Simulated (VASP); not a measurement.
The system is Ca2Ge, space group Fm-3m.

Symmetry: Fm-3m, No. 225, cubic system. Conventional cell: a = 7.187 Å, b = 7.187 Å, c = 7.187 Å, α = 90.00°, β = 90.00°, γ = 90.00°. Nearest to Ca lie 4 Ge at 3.11 Å. Nearest to Ge lie 8 Ca at 3.11 Å. Farther neighbours are not listed.

```
Ca Ge
1.0
     0.00000    3.59370    3.59370
     3.59370    0.00000    3.59370
     3.59370    3.59370    0.00000
Ca Ge
2 1
Direct
  0.75000 0.75000 0.75000
  0.25000 0.25000 0.25000
  0.00000 0.00000 0.00000
```

Level of theory: LDA; plane waves and PAW (Ca_sv, Ge_d), in VASP 6.6.1. Run with PAW datasets (Ca_sv, Ge_d), PAW release LDA 64, 8×8×8 k-mesh, points per path segment 16, ENCUT 410 eV, ISMEAR 0, SIGMA 0.02 eV. The two step lengths give masses within 2 % of each other, so the edges are near parabolic along x, y and z; other directions were not tested. Where a small direct gap sets a mass, a semilocal functional that makes the gap too small makes the mass too light; phonons, excitons and temperature are left out.

Give the electronic bands at this level of theory.

The 34 valence electrons fill 17 bands exactly, which allows a gap. The path shows a direct gap of 0.54 eV (valence top at X, conduction bottom at X).

Electronic bands along the path, in eV, zero at the valence-band top; v1 is the highest filled band, c1 the lowest empty one:

```tsv
point	v4	v3	v2	v1	c1	c2	c3	c4
Γ	-7.30	-0.40	-0.40	-0.40	1.18	1.81	1.81	4.95
0.47 of the way	-7.00	-1.48	-0.22	-0.22	1.55	2.07	3.00	3.27
X	-6.58	-1.99	0.00	0.00	0.54	1.64	2.45	3.81
0.53 of the way	-6.58	-1.76	-0.53	-0.21	0.89	2.10	2.53	3.58
W	-6.58	-1.24	-1.24	-0.31	1.12	2.52	2.52	3.37
0.53 of the way	-6.59	-1.52	-0.97	-0.17	1.05	2.37	2.61	3.30
K	-6.60	-1.60	-0.93	-0.01	0.97	2.31	2.64	3.26
0.53 of the way	-6.97	-1.46	-0.39	-0.20	1.92	2.05	3.17	3.61
Γ	-7.30	-0.40	-0.40	-0.40	1.18	1.81	1.81	4.95
0.47 of the way	-7.07	-1.34	-0.26	-0.26	1.97	1.97	2.62	3.80
L	-6.75	-1.95	-0.08	-0.08	2.40	2.40	2.52	2.91
0.53 of the way	-6.68	-1.71	-0.70	-0.04	1.53	2.58	2.73	3.17
U	-6.60	-1.60	-0.93	-0.01	0.97	2.31	2.64	3.26
0.47 of the way	-6.59	-1.52	-0.97	-0.17	1.05	2.37	2.61	3.30
W	-6.58	-1.24	-1.24	-0.31	1.12	2.52	2.52	3.37
0.53 of the way	-6.68	-1.70	-0.70	-0.08	1.55	2.52	2.89	2.99
L	-6.75	-1.95	-0.08	-0.08	2.40	2.40	2.52	2.91
0.53 of the way	-6.68	-1.71	-0.70	-0.04	1.53	2.58	2.73	3.17
K	-6.60	-1.60	-0.93	-0.01	0.97	2.31	2.64	3.26
jump to U	-6.60	-1.60	-0.93	-0.01	0.97	2.31	2.64	3.26
0.53 of the way	-6.58	-1.90	-0.32	0.00	0.68	1.86	2.49	3.67
X	-6.58	-1.99	0.00	0.00	0.54	1.64	2.45	3.81
```

Of the projections kept (Ca, Ge), the largest for each band there; the rest of the weight can lie on other orbitals:

```tsv
point	v4	v3	v2	v1	c1	c2	c3	c4
Γ	Ge 0.94	Ge 0.55	Ge 0.55	Ge 0.55	Ge 0.73	Ca 0.97	Ca 0.97	Ca 0.95
X	Ge 0.95	Ge 0.57	Ge 0.76	Ge 0.76	Ca 0.94	Ca 0.95	Ca 1.00	Ca 1.00
W	Ge 0.95	Ge 0.61	Ge 0.61	Ge 0.74	Ca 0.75	Ca 0.94	Ca 0.94	Ca 0.97
K	Ge 0.95	Ge 0.59	Ge 0.66	Ge 0.72	Ca 0.87	Ca 0.86	Ca 0.99	Ca 0.97
Γ	Ge 0.94	Ge 0.55	Ge 0.55	Ge 0.55	Ge 0.73	Ca 0.97	Ca 0.97	Ca 0.95
L	Ge 0.94	Ge 0.62	Ge 0.63	Ge 0.63	Ca 0.96	Ca 0.96	Ca 0.74	Ca 0.85
```

Wall times in the study that this comes from, which may hold more runs than are used here (VASP, Ca2Ge, 3 atoms), all on 4 MPI ranks of AMD EPYC 7R43 (Zen 3), shared host:

| run | level | k-mesh | cutoff | runs | wall time |
| --- | --- | --- | --- | --- | --- |
| relaxation of atoms | LDA | 8×8×8 | 410 eV | 5 | 26 to 67 s each |
| SCF and bands | LDA | 10×10×10 | 410 eV | 1 | 3.7 min |
| SCF and bands | LDA | 8×8×8 | 410 eV | 6 | 51 s to 3.1 min each |
| SCF and bands | LDA, spin-orbit | 8×8×8 | 410 eV | 2 | 3.2 to 7.7 min each |
| DFPT phonons and dielectric response | LDA | 10×10×10 | 410 eV | 1 | 34 min |
| SCF | PBE | 4×4×4 | 410 eV | 1 | 13 s |
| SCF | PBE | 4×4×4 | 417 eV | 1 | 15 s |

[Lines on the potential files, build, host, timing and source positions are cut from VASP's logs without a mark.]

[Logs are printed without paths, hosts, clocks, repeated set-up lines and the standing remarks that a program may print on its own settings, such as how far it seeks lower states.]

[Hosts, paths, dates, database ids (printed as entryN), source tags and the programs' standing remarks are cut or masked in the printed files.]

[In band tables of VASP the shares of atoms and orbitals are scaled to a sum of 1 inside the atoms' spheres.]
